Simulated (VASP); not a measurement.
# LuVO4 (I4_1/amd) in VASP: single point with PBEsol

Aim: the single point of LuVO4 with PBEsol.

All numbers are computed with VASP 6.6.1; they aren't measurements. Logs are shortened: lines on timing, memory, paths and dates and some standing lists are left out, and cuts for length are marked.

## (1) The cell of the first run

Symmetry: I4_1/amd, No. 141, tetragonal system. The conventional cell has a = 7.006 Å, b = 7.006 Å, c = 6.176 Å, α = 90.00°, β = 90.00°, γ = 90.00°. Lu (site symmetry -4m2) has 8 O at 2.24 to 2.39 Å and 2 V at 3.09 Å within 3.1 Å. Within 2.3 Å of V (site symmetry -4m2) lie 4 O at 1.71 Å. O (site symmetry m) has 1 V at 1.71 Å and 2 Lu at 2.24 to 2.39 Å within 2.4 Å.

## (2) Single point, PBEsol

INCAR

```
SYSTEM = LuVO4
ALGO     = Normal         ! electronic algorithm
EDIFF    = 1E-7           ! SCF threshold, eV
ENCUT    = 520            ! plane-wave cutoff, eV
GGA      = PS             ! functional
ISIF     = 2              ! what is computed and relaxed
ISMEAR   = 0              ! smearing method
LASPH    = .True.         ! aspherical terms in the spheres
LCHARG   = .False.        ! write CHGCAR
LREAL    = .False.        ! projectors in reciprocal space
LWAVE    = .False.        ! write WAVECAR
NBANDS   = 74             ! bands
NELM     = 100            ! most SCF steps
PREC     = Accurate       ! precision mode
SIGMA    = 0.02           ! smearing width, eV
```

KPOINTS

```
k-points
0
Gamma
  6 6 6
  0 0 0
```

POSCAR

```
LuVO4
1.0
   -3.5032333051      3.5032333051      3.0878782103
    3.5032333051     -3.5032333051      3.0878782103
    3.5032333051      3.5032333051     -3.0878782103
Lu V O
2 2 8
Direct
    0.7500000000      0.2500000000      0.5000000000
    0.0000000000      0.0000000000      0.0000000000
    0.5000000000      0.5000000000      0.0000000000
    0.2500000000      0.7500000000      0.5000000000
    0.5110709485      0.3236978934      0.1873730551
    0.0736978934      0.3863248382      0.3126269449
    0.1363248382      0.3236978934      0.8126269449
    0.0736978934      0.7610709485      0.6873730551
    0.2389290515      0.9263021066      0.3126269449
    0.6763021066      0.4889290515      0.8126269449
    0.6136751618      0.9263021066      0.6873730551
    0.6763021066      0.8636751618      0.1873730551
```

Potentials or basis: VASP PAW PBE potentials, release 64 (Lu, V_sv, O).

Launch:

```
cat potpaw_PBE.64/Lu/POTCAR potpaw_PBE.64/V_sv/POTCAR potpaw_PBE.64/O/POTCAR > POTCAR
mpirun -np 1 vasp_std > vasp.out
```

OUTCAR:

```text
SYSTEM = LuVO4
   EDIFF = 1E-7
   ENCUT = 520
   GGA = PS
   ISIF = 2
   ISMEAR = 0
   LASPH = .True.
   LREAL = .False.
   NELM = 100
   PREC = Accurate

 ion  position               nearest neighbor table
   1  0.750  0.250  0.500-   7 2.24  12 2.24  10 2.24   5 2.24  11 2.39   6 2.39   8 2.39   9 2.39
                             4 3.09   4 3.09
   2  0.000  0.000  0.000-   6 2.24  11 2.24   9 2.24   8 2.24   7 2.39  12 2.39   5 2.39  10 2.39
                             3 3.09   3 3.09
   3  0.500  0.500  0.000-   5 1.71  10 1.71   7 1.71  12 1.71   2 3.09   2 3.09
   4  0.250  0.750  0.500-   8 1.71   9 1.71   6 1.71  11 1.71   1 3.09   1 3.09
   5  0.511  0.324  0.187-   3 1.71   1 2.24   2 2.39
   6  0.074  0.386  0.313-   4 1.71   2 2.24   1 2.39
   7  0.136  0.324  0.813-   3 1.71   1 2.24   2 2.39
   8  0.074  0.761  0.687-   4 1.71   2 2.24   1 2.39
   9  0.239  0.926  0.313-   4 1.71   2 2.24   1 2.39
  10  0.676  0.489  0.813-   3 1.71   1 2.24   2 2.39
  11  0.614  0.926  0.687-   4 1.71   2 2.24   1 2.39
  12  0.676  0.864  0.187-   3 1.71   1 2.24   2 2.39

  LATTYP: Found a body centered tetragonal cell.
 ALAT       =     7.0064666102
 C/A-ratio  =     0.8814366448

  Lattice vectors:

 A1 = (  -3.5032333051,   3.5032333051,   3.0878782103)
 A2 = (   3.5032333051,  -3.5032333051,   3.0878782103)
 A3 = (   3.5032333051,   3.5032333051,  -3.0878782103)

Analysis of symmetry for initial positions (statically):
=====================================================================
 Subroutine PRICEL returns:
 Original cell was already a primitive cell.

 Routine SETGRP: Setting up the symmetry group for a
 body centered tetragonal supercell.

 Subroutine GETGRP returns: Found 16 space group operations
 (whereof  8 operations were pure point group operations)
 out of a pool of 16 trial point group operations.

The static configuration has the point symmetry D_2d.
 The point group associated with its full space group is D_4h.

Analysis of symmetry for dynamics (positions and initial velocities):
=====================================================================
 Subroutine PRICEL returns:
 Original cell was already a primitive cell.

 Routine SETGRP: Setting up the symmetry group for a
 body centered tetragonal supercell.

[... 128 lines left out ...]
   NSW    =      0    number of steps for IOM
   IBRION =     -1    ionic relax: 0-MD 1-quasi-New 2-CG
   NFREE  =      0    steps in history (QN), initial steepest desc. (CG)
   ISIF   =      2    stress and relaxation
   ISYM   =      2    0-nonsym 1-usesym 2-fastsym
   POTIM  = 0.5000    time-step for ionic-motion
   TEBEG  =    0.0;   TEEND  =   0.0 temperature during run
   PSTRESS=    0.0 pullay stress
   NELECT =     124.0000    total number of electrons
   NUPDOWN=      -1.0000    fix difference up-down
   EMIN   =  10.00;   EMAX   =-10.00  energy-range for DOS
   EFERMI =   0.00;   METHOD = LEGACY
   ISMEAR =     0;   SIGMA  =   0.02  broadening in eV -4-tet -1-fermi 0-gaus
   EFERMI_NEDOS =   21; number of points for ismear=-14 and -15
   IALGO  =     38    algorithm
   IMIX   =      4    mixing-type and parameters
     AMIX     =   0.40;   BMIX     =  1.00
     AMIX_MAG =   1.60;   BMIX_MAG =  1.00
  volume/ion in A,a.u.               =      12.63        85.25
  Fermi-wavevector in a.u.,A,eV,Ry     =   1.531073  2.893309 31.894577  2.344185
  Thomas-Fermi vector in A             =   2.638468
   LORBIT       =      0    0 simple, 1 ext, 2 COOP (PROOUT), +10 PAW based schemes
   GGA     = PS    functional components
   LHFCALC =     F    Hartree Fock is set to
   AEXX    =    0.0000 exact exchange contribution
   IVDW    =     0    specifies the selected vdW correction
   LEPSILON=     F    determine dielectric tensor
   LRPA    =     F    only Hartree local field effects (RPA)
 non-spin polarized calculation
 Gauss-broadening in eV      SIGMA  =   0.02
  energy-cutoff  :      520.00
  volume of cell :      151.59
 maximum number of plane-waves:      4119
 NGX is ok and might be reduce to    48
   NGX = 21   NGY = 21   NGZ = 21

 number of electron     123.9999995 magnetization

 Free energy of the ion-electron system (eV)
  ---------------------------------------------------
  ext. energy  EPLUGINS =         0.00000000
  ---------------------------------------------------
  free energy    TOTEN  =      -107.06892490 eV

  energy without entropy =     -107.06892490  energy(sigma->0) =     -107.06892490

 E-fermi :   1.2405     XC(G=0): -11.0297

 val. band max:        1.0918799012   @ k =   0.0000   0.0000   0.0000
 cond. band min:       3.9884123110   @ k =   0.0000   0.0000   0.0000
 fundamental gap:      2.8965324098
 Fermi energy:         1.2405338516

 k-point     1 :       0.0000    0.0000    0.0000
  band No.  band energies     occupation
      1     -62.2418      2.00000
      2     -62.2409      2.00000
      3     -51.9032      2.00000
      4     -51.8966      2.00000
      5     -36.4828      2.00000
      6     -36.4826      2.00000
[... 1837 lines left out ...]
     73       8.7590      0.00000
     74       9.0443      0.00000

 [... further k-points ...]
[... 5 lines left out ...]
  --------------------------------------------------------------------------------------
  -------------------------------------------------------------------------------------
  Total        0.8998476      0.8998476      1.1260700      0.0000000      0.0000000      0.0000000
  in kB        9.5108926      9.5108926     11.9019384      0.0000000      0.0000000      0.0000000
  external PRESSURE =      10.3079078 kB  Pullay stress =       0.0000000 kB

 VOLUME and BASIS-vectors are now :
 -----------------------------------------------------------------------------
  energy-cutoff  :      520.00
  volume of cell :      151.59
      direct lattice vectors                 reciprocal lattice vectors
    -3.503233305  3.503233305  3.087878210     0.000000000  0.142725293  0.161923485
     3.503233305 -3.503233305  3.087878210     0.142725293  0.000000000  0.161923485
     3.503233305  3.503233305 -3.087878210     0.142725293  0.142725293  0.000000000

 POSITION                                       TOTAL-FORCE (eV/Angst)
 -----------------------------------------------------------------------------------
      0.00000      3.50323      1.54394         0.000000      0.000000      0.000000
      0.00000      0.00000      0.00000         0.000000      0.000000      0.000000
      0.00000      0.00000      3.08788         0.000000      0.000000      0.000000
      3.50323      0.00000      1.54394         0.000000      0.000000      0.000000
     -0.00000      1.31282      1.99908        -0.000000      0.083657     -0.058149
      2.19041      0.00000      0.45514        -0.083657      0.000000     -0.058149
      3.50323      2.19041     -1.08880         0.000000     -0.083657     -0.058149
      4.81606      0.00000      0.45514         0.083657     -0.000000     -0.058149
      3.50323     -1.31282      2.63274         0.000000     -0.083657      0.058149
      2.19041      3.50323      1.08880        -0.083657      0.000000      0.058149
      3.50323      1.31282      2.63274         0.000000      0.083657      0.058149
      1.31282     -0.00000      4.17668         0.083657      0.000000      0.058149
 -----------------------------------------------------------------------------------
    total drift:                                0.000000     -0.000000      0.000000

  FREE ENERGIE OF THE ION-ELECTRON SYSTEM (eV)
  ---------------------------------------------------
  free  energy   TOTEN  =      -107.0689249019 eV

  energy  without entropy=     -107.0689249019  energy(sigma->0) =     -107.06892490
```

OSZICAR:

```text
N       E                     dE             d eps       ncg     rms          rms(c)
DAV:   1     0.163982901670E+04    0.16398E+04   -0.56889E+04  7270   0.497E+03
DAV:   2     0.235101012530E+03   -0.14047E+04   -0.13235E+04  6024   0.102E+03
[... 11 lines left out ...]
DAV:  14    -0.107068961700E+03   -0.54253E-04   -0.27400E-04  6808   0.288E-01    0.125E-01
DAV:  15    -0.107068929296E+03    0.32405E-04   -0.87061E-05  6344   0.146E-01    0.597E-02
DAV:  16    -0.107068923619E+03    0.56767E-05   -0.20470E-05  7528   0.970E-02    0.217E-02
DAV:  17    -0.107068925041E+03   -0.14220E-05   -0.16201E-05  6200   0.209E-02    0.291E-03
DAV:  18    -0.107068924962E+03    0.78926E-07   -0.18250E-06  5776   0.331E-02    0.289E-03
DAV:  19    -0.107068924902E+03    0.60038E-07   -0.21716E-07  3104   0.108E-02
   1 F= -.10706892E+03 E0= -.10706892E+03  d E =-.531387E-28
```

stdout:

```text
POSCAR found type information on POSCAR LuV O
 POSCAR found :  3 types and      12 ions
 scaLAPACK will be used
 -----------------------------------------------------------------------------
|                                                                             |
|                                                                             |
|     You enforced a specific xc type in the INCAR file but a different       |
|     I HOPE YOU KNOW WHAT YOU ARE DOING!                                     |
|                                                                             |
 -----------------------------------------------------------------------------

 LDA part: xc-table for (Slater+PW92), standard interpolation
 POSCAR, INCAR and KPOINTS ok, starting setup
 FFT: planning ... GRIDC
 FFT: planning ... GRID_SOFT
 FFT: planning ... GRID
 WAVECAR not read
 entering main loop
```

Run time: 17 min. Hardware: 1 thread of Intel Xeon (Emerald Rapids), shared host; peak memory 0.51 GiB.

What came out:

| Item | Value |
| --- | --- |
| Free energy | -107.0689 eV |
| Pressure | 1.0 GPa |
| Largest force | 0.102 eV/Å |
| Band gap on the k mesh | 2.90 eV |

Forces on the atoms (eV/Å):
```
Lu   0.000  0.000  0.000
Lu   0.000  0.000  0.000
V    0.000  0.000  0.000
V    0.000  0.000  0.000
O    0.000  0.084 -0.058
O   -0.084  0.000 -0.058
O    0.000 -0.084 -0.058
O    0.084  0.000 -0.058
O    0.000 -0.084  0.058
O   -0.084  0.000  0.058
O    0.000  0.084  0.058
O    0.084  0.000  0.058
```

Stress tensor (GPa, compression positive):
```
0.95 0.00 0.00
0.00 0.95 0.00
0.00 0.00 1.19
```

Caveat: the PAW data sets were made with another functional, which shifts forces and pressure a little; spin-orbit coupling is left out, which moves the levels of the heavy elements. A k mesh can miss the band edges.
